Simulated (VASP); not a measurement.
# Li (Fm-3m) in VASP: notebook

Runs on Li. Level: r2SCAN. Tasks: single point.

All numbers are computed with VASP 6.6.1; they aren't measurements. Logs are shortened: lines on timing, memory, paths and dates and some standing lists are left out, and cuts for length are marked.

## (1) The structure

Symmetry: Fm-3m, No. 225, cubic system. Conventional cell: a = 4.287 Å, b = 4.287 Å, c = 4.287 Å, α = 90.00°, β = 90.00°, γ = 90.00°. Li (site symmetry m-3m) is surrounded by 12 Li at 3.03 Å.

This isn't the form of Li at room conditions, which is bcc.

## (2) Single point, r2SCAN

POSCAR

```
Li
1.0
    0.0000000000      2.1435335546      2.1435335546
    2.1435335546      0.0000000000      2.1435335546
    2.1435335546      2.1435335546      0.0000000000
Li
1
Direct
    0.0000000000      0.0000000000      0.0000000000
```

INCAR.step1

```
PREC = Accurate
ENCUT = 520
ISMEAR = 0
SIGMA = 0.1
LREAL = False
LASPH = True
NELM = 100
NBANDS = 8
GGA = PE
ALGO = Normal
EDIFF = 1E-4
LWAVE = True
LCHARG = False
```

INCAR.step2

```
PREC = Accurate
ENCUT = 520
EDIFF = 1E-6
ISMEAR = 0
SIGMA = 0.1
LREAL = False
LASPH = True
NELM = 100
ALGO = Normal
ISIF = 2
LWAVE = False
LCHARG = False
METAGGA = R2SCAN
LMIXTAU = True
NBANDS = 8
ISTART = 1
```

KPOINTS

```
Automatic mesh
0
Gamma
  16 16 16
```

Potentials or basis: VASP PAW PBE potentials, release 64 (Li_sv).

Launch:

```sh
$ cat potpaw_PBE.64/Li_sv/POTCAR > POTCAR
$ cp INCAR.step1 INCAR
$ mpirun -np 1 vasp_std > vasp.out
$ cp INCAR.step2 INCAR
$ mpirun -np 1 vasp_std > vasp.out
```

OUTCAR:

```text
PREC = Accurate
   ENCUT = 520
   EDIFF = 1E-6
   ISMEAR = 0
   LREAL = False
   LASPH = True
   NELM = 100
   ISIF = 2
   METAGGA = R2SCAN
   ISTART = 1

 ion  position               nearest neighbor table
   1  0.000  0.000  0.000-

  LATTYP: Found a face centered cubic cell.
 ALAT       =     4.2870671092

  Lattice vectors:

 A1 = (   0.0000000000,   2.1435335546,   2.1435335546)
 A2 = (   2.1435335546,   0.0000000000,   2.1435335546)
 A3 = (   2.1435335546,   2.1435335546,   0.0000000000)

Analysis of symmetry for initial positions (statically):
=====================================================================
 Subroutine PRICEL returns:
 Original cell was already a primitive cell.

 Routine SETGRP: Setting up the symmetry group for a
 face centered cubic supercell.

 Subroutine GETGRP returns: Found 48 space group operations
 (whereof 48 operations were pure point group operations)
 out of a pool of 48 trial point group operations.

The static configuration has the point symmetry O_h .

Analysis of symmetry for dynamics (positions and initial velocities):
=====================================================================
 Subroutine PRICEL returns:
 Original cell was already a primitive cell.

 Routine SETGRP: Setting up the symmetry group for a
 face centered cubic supercell.

 Subroutine GETGRP returns: Found 48 space group operations
 (whereof 48 operations were pure point group operations)
 out of a pool of 48 trial point group operations.

The dynamic configuration has the point symmetry O_h .

 Subroutine INISYM returns: Found 48 space group operations
 (whereof 48 operations are pure point group operations),
 and found     1 'primitive' translations

----------------------------------------------------------------------------------------

                                     Primitive cell

  volume of cell :      19.6979

  direct lattice vectors                    reciprocal lattice vectors
     0.000000000  2.143533555  2.143533555    -0.233259703  0.233259703  0.233259703
     2.143533555  0.000000000  2.143533555     0.233259703 -0.233259703  0.233259703
     2.143533555  2.143533555  0.000000000     0.233259703  0.233259703 -0.233259703

  length of vectors
     3.031414224  3.031414224  3.031414224     0.404017657  0.404017657  0.404017657

  position of ions in fractional coordinates (direct lattice)
     0.000000000  0.000000000  0.000000000

  ion indices of the primitive-cell ions
   primitive index   ion index
                 1           1

----------------------------------------------------------------------------------------

 KPOINTS: Automatic mesh

Automatic generation of k-mesh.
 Grid dimensions read from file:
 generate k-points for:   16   16   16

 Generating k-lattice:

  Cartesian coordinates                     Fractional coordinates (reciprocal lattice)
    -0.014578731  0.014578731  0.014578731     0.062500000  0.000000000  0.000000000
     0.014578731 -0.014578731  0.014578731     0.000000000  0.062500000  0.000000000
     0.014578731  0.014578731 -0.014578731     0.000000000  0.000000000  0.062500000

  Length of vectors
     0.025251104  0.025251104  0.025251104

  Shift w.r.t. Gamma in fractional coordinates (k-lattice)
     0.000000000  0.000000000  0.000000000

 Subroutine IBZKPT returns following result:
 ===========================================

 Found    145 irreducible k-points:

 Following reciprocal coordinates:
            Coordinates               Weight
  0.000000  0.000000  0.000000      1.000000
  0.062500  0.000000  0.000000      8.000000
  0.125000  0.000000  0.000000      8.000000
  0.187500  0.000000  0.000000      8.000000
  0.250000  0.000000  0.000000      8.000000
  0.312500  0.000000  0.000000      8.000000
[... 16 lines left out ...]
 -0.125000  0.062500  0.000000     24.000000
 -0.062500  0.062500  0.000000     12.000000
 [... further k-points ...]
   k-points           NKPTS =    145   k-points in BZ     NKDIM =    145   number of bands    NBANDS=      8
   number of dos      NEDOS =    301   number of ions     NIONS =      1
   total plane-waves  NPLWV =  13824
   dimension x,y,z NGX =    24 NGY =   24 NGZ =   24
   dimension x,y,z NGXF=    48 NGYF=   48 NGZF=   48
   ions per type =               1
   NGX,Y,Z   is equivalent  to a cutoff of  13.16, 13.16, 13.16 a.u.
   NGXF,Y,Z  is equivalent  to a cutoff of  26.32, 26.32, 26.32 a.u.
 SYSTEM =  unknown system
   PREC   = accura    normal or accurate (medium, high low for compatibility)
   ISTART =      1    job   : 0-new  1-cont  2-samecut
   ICHARG =      0    charge: 1-file 2-atom 10-const
   ISPIN  =      1    spin polarized calculation?
   LNONCOLLINEAR =      F non collinear calculations
   LSORBIT =      F    spin-orbit coupling
   LASPH  =      T    aspherical Exc in radial PAW
   ENCUT  =  520.0 eV  38.22 Ry    6.18 a.u.   5.64  5.64  5.64*2*pi/ulx,y,z
   NELM   =    100;   NELMIN=  2; NELMDL=  0     # of ELM steps
   EDIFF  = 0.1E-05   stopping-criterion for ELM
   LREAL  =      F    real-space projection
   EDIFFG = 0.1E-04   stopping-criterion for IOM
   NSW    =      0    number of steps for IOM
   IBRION =     -1    ionic relax: 0-MD 1-quasi-New 2-CG
   NFREE  =      0    steps in history (QN), initial steepest desc. (CG)
   ISIF   =      2    stress and relaxation
   ISYM   =      2    0-nonsym 1-usesym 2-fastsym
   POTIM  = 0.5000    time-step for ionic-motion
   TEBEG  =    0.0;   TEEND  =   0.0 temperature during run
   PSTRESS=    0.0 pullay stress
   NELECT =       3.0000    total number of electrons
   NUPDOWN=      -1.0000    fix difference up-down
   EMIN   =  10.00;   EMAX   =-10.00  energy-range for DOS
   EFERMI =   0.00;   METHOD = LEGACY
   ISMEAR =     0;   SIGMA  =   0.10  broadening in eV -4-tet -1-fermi 0-gaus
   EFERMI_NEDOS =   21; number of points for ismear=-14 and -15
   IALGO  =     38    algorithm
   IMIX   =      4    mixing-type and parameters
     AMIX     =   0.40;   BMIX     =  1.00
     AMIX_MAG =   1.60;   BMIX_MAG =  1.00
  volume/ion in A,a.u.               =      19.70       132.93
  Fermi-wavevector in a.u.,A,eV,Ry     =   0.874262  1.652116 10.399397  0.764334
  Thomas-Fermi vector in A             =   1.993768
   LORBIT       =      0    0 simple, 1 ext, 2 COOP (PROOUT), +10 PAW based schemes
   METAGGA = R2SCAN    functional components
   LHFCALC =     F    Hartree Fock is set to
   AEXX    =    0.0000 exact exchange contribution
   IVDW    =     0    specifies the selected vdW correction
   LEPSILON=     F    determine dielectric tensor
   LRPA    =     F    only Hartree local field effects (RPA)
 non-spin polarized calculation
 Gauss-broadening in eV      SIGMA  =   0.10
  energy-cutoff  :      520.00
  volume of cell :       19.70
 maximum number of plane-waves:       544
   NGX = 11   NGY = 11   NGZ = 11

 number of electron       2.9999993 magnetization

 Free energy of the ion-electron system (eV)
  ---------------------------------------------------
  ext. energy  EPLUGINS =         0.00000000
  ---------------------------------------------------
  free energy    TOTEN  =        -2.38376718 eV

  energy without entropy =       -2.38175903  energy(sigma->0) =       -2.38276311

 E-fermi :   0.6842     XC(G=0):  -7.5244

 val. band max:        0.6175350967   @ k =   0.4375   0.3750   0.0625
 cond. band min:       0.6888903690   @ k =   0.5000   0.0000   0.0000
 fundamental gap:      0.0713552724
 Fermi energy:         0.6842293211

 k-point     1 :       0.0000    0.0000    0.0000
  band No.  band energies     occupation
      1     -47.2905      2.00000
      2      -3.2110      2.00000
      3      16.9998      0.00000
      4      16.9998      0.00000
      5      17.0014      0.00000
      6      20.4259      0.00000
      7      20.4259      0.00000
      8      20.4261      0.00000

 k-point     2 :       0.0625    0.0000    0.0000
  band No.  band energies     occupation
      1     -47.2897      2.00000
      2      -3.1340      2.00000
      3      15.9680      0.00000
      4      16.7776      0.00000
      5      16.7789      0.00000
      6      19.9024      0.00000
      7      20.7920      0.00000
      8      20.7923      0.00000

 k-point     3 :       0.1250    0.0000    0.0000
  band No.  band energies     occupation
      1     -47.2874      2.00000
      2      -2.9032      2.00000
      3      13.8768      0.00000
      4      16.3134      0.00000
      5      16.3146      0.00000
      6      19.9144      0.00000
      7      21.5867      0.00000
      8      21.5873      0.00000

 k-point     4 :       0.1875    0.0000    0.0000
  band No.  band energies     occupation
      1     -47.2840      2.00000
      2      -2.5188      2.00000
      3      11.6520      0.00000
      4      15.8475      0.00000
      5      15.8486      0.00000
      6      20.1786      0.00000
      7      21.8825      0.00000
      8      21.8832      0.00000

 k-point     5 :       0.2500    0.0000    0.0000
  band No.  band energies     occupation
      1     -47.2798      2.00000
      2      -1.9830      2.00000
      3       9.5328      0.00000
      4      15.4765      0.00000
      5      15.4776      0.00000
      6      20.3552      0.00000
      7      21.0763      0.00000
      8      21.0768      0.00000
[... 177 lines left out ...]
 k-point    22 :      -0.1875    0.0625    0.0000
  band No.  band energies     occupation
      1     -47.2820      2.00000
      2      -2.2870      2.00000
      3      10.9440      0.00000
      4      14.3641      0.00000
      5      16.5787      0.00000
      6      20.1416      0.00000
      7      21.0150      0.00000
      8      21.6987      0.00000

 k-point    23 :      -0.1250    0.0625    0.0000
  band No.  band energies     occupation
      1     -47.2857      2.00000
      2      -2.7232      2.00000
      3      13.1138      0.00000
      4      14.8136      0.00000
      5      16.9578      0.00000
      6      19.8922      0.00000
      7      21.1892      0.00000
      8      22.5868      0.00000

 k-point    24 :      -0.0625    0.0625    0.0000
  band No.  band energies     occupation
      1     -47.2884      2.00000
      2      -3.0057      2.00000
      3      15.1438      0.00000
      4      15.4890      0.00000
      5      17.0972      0.00000
      6      19.6615      0.00000
      7      20.7000      0.00000
      8      22.1820      0.00000

 [... further k-points ...]
[... 5 lines left out ...]
  --------------------------------------------------------------------------------------
  -------------------------------------------------------------------------------------
  Total        0.0762331      0.0762331      0.0762331      0.0000000      0.0000000      0.0000000
  in kB        6.2005927      6.2005927      6.2005927      0.0000000      0.0000000      0.0000000
  external PRESSURE =       6.2005927 kB  Pullay stress =       0.0000000 kB

 VOLUME and BASIS-vectors are now :
 -----------------------------------------------------------------------------
  energy-cutoff  :      520.00
  volume of cell :       19.70
      direct lattice vectors                 reciprocal lattice vectors
     0.000000000  2.143533555  2.143533555    -0.233259703  0.233259703  0.233259703
     2.143533555  0.000000000  2.143533555     0.233259703 -0.233259703  0.233259703
     2.143533555  2.143533555  0.000000000     0.233259703  0.233259703 -0.233259703

 POSITION                                       TOTAL-FORCE (eV/Angst)
 -----------------------------------------------------------------------------------
      0.00000      0.00000      0.00000         0.000000      0.000000      0.000000
 -----------------------------------------------------------------------------------
    total drift:                                0.000000      0.000000     -0.000000

  FREE ENERGIE OF THE ION-ELECTRON SYSTEM (eV)
  ---------------------------------------------------
  free  energy   TOTEN  =        -2.3837671804 eV

  energy  without entropy=       -2.3817590317  energy(sigma->0) =       -2.38276311
```

Run time: 35 s. Hardware: 1 thread of Intel Xeon 6975P-C (Granite Rapids), shared host; peak memory 0.14 GiB.

Results:

```yaml
Free_energy: -2.3838 eV
Band_gap_on_the_k_mesh: none (metal or under the smearing width)
```

Caveat: the cutoff is under 1.25 times the usual one of these potentials, so pressure, stress and relaxed cells hold a basis-set (Pulay) error; the PAW data sets were made with another functional, which shifts forces and pressure a little.

## (3) Single point, r2SCAN

This run uses another cell than the first one, of 20.33 Å³/atom, 1.032 times its volume.

POSCAR

```
Li
1.0
    0.0000000000      2.1660987239      2.1660987239
    2.1660987239      0.0000000000      2.1660987239
    2.1660987239      2.1660987239      0.0000000000
Li
1
Direct
    0.0000000000      0.0000000000      0.0000000000
```

INCAR.step1

```
SYSTEM = Li
PREC = Accurate ; ENCUT = 520
ISMEAR = 0 ; SIGMA = 0.1
LREAL = .FALSE. ; LASPH = .TRUE.
NELM = 60 ; NBANDS = 8
GGA = PE ; ALGO = Normal
EDIFF = 1E-4 ; LWAVE = .TRUE.
LCHARG = .FALSE.
```

INCAR.step2

```
SYSTEM = Li
PREC = Accurate ; ENCUT = 520
EDIFF = 1E-6 ; ISMEAR = 0
SIGMA = 0.1 ; LREAL = .FALSE.
LASPH = .TRUE. ; NELM = 60
ALGO = Normal ; ISIF = 2
LWAVE = .FALSE. ; LCHARG = .TRUE.
METAGGA = R2SCAN ; LMIXTAU = .TRUE.
LELF = .TRUE. ; LVHAR = .TRUE.
NBANDS = 8 ; ISTART = 1
```

KPOINTS

```
Automatic mesh
0
G
  16 16 16
  0 0 0
```

Potentials or basis: VASP PAW PBE potentials, release 64 (Li_sv).

Launch:

```sh
$ cat potpaw_PBE.64/Li_sv/POTCAR > POTCAR
$ cp INCAR.step1 INCAR
$ mpirun -np 1 vasp_std > vasp.out
$ cp INCAR.step2 INCAR
$ mpirun -np 1 vasp_std > vasp.out
```

Run time: 30 s. Hardware: 1 thread of Intel Xeon 6975P-C (Granite Rapids), shared host; peak memory 0.14 GiB.

It converged, with:

```yaml
Free_energy: -2.3865 eV
Band_gap_on_the_k_mesh: none (metal or under the smearing width)
```

Levels at points of the mesh, in eV from the Fermi level:
```
           k point  band 1  band 2  band 3  band 4  band 5  band 6  band 7
(0.00, 0.00, 0.00)  -48.04   -3.85   15.97   15.97   15.97   19.36   19.36
(0.50, 0.00, 0.00)  -48.02    0.02    3.16   14.03   14.03   17.61   17.61
(0.50, 0.50, 0.00)  -48.01    1.71    5.04    9.30    9.30   11.26   16.78
```

Caveat: the cutoff is under 1.25 times the usual one of these potentials, so pressure, stress and relaxed cells hold a basis-set (Pulay) error; the PAW data sets were made with another functional, which shifts forces and pressure a little.
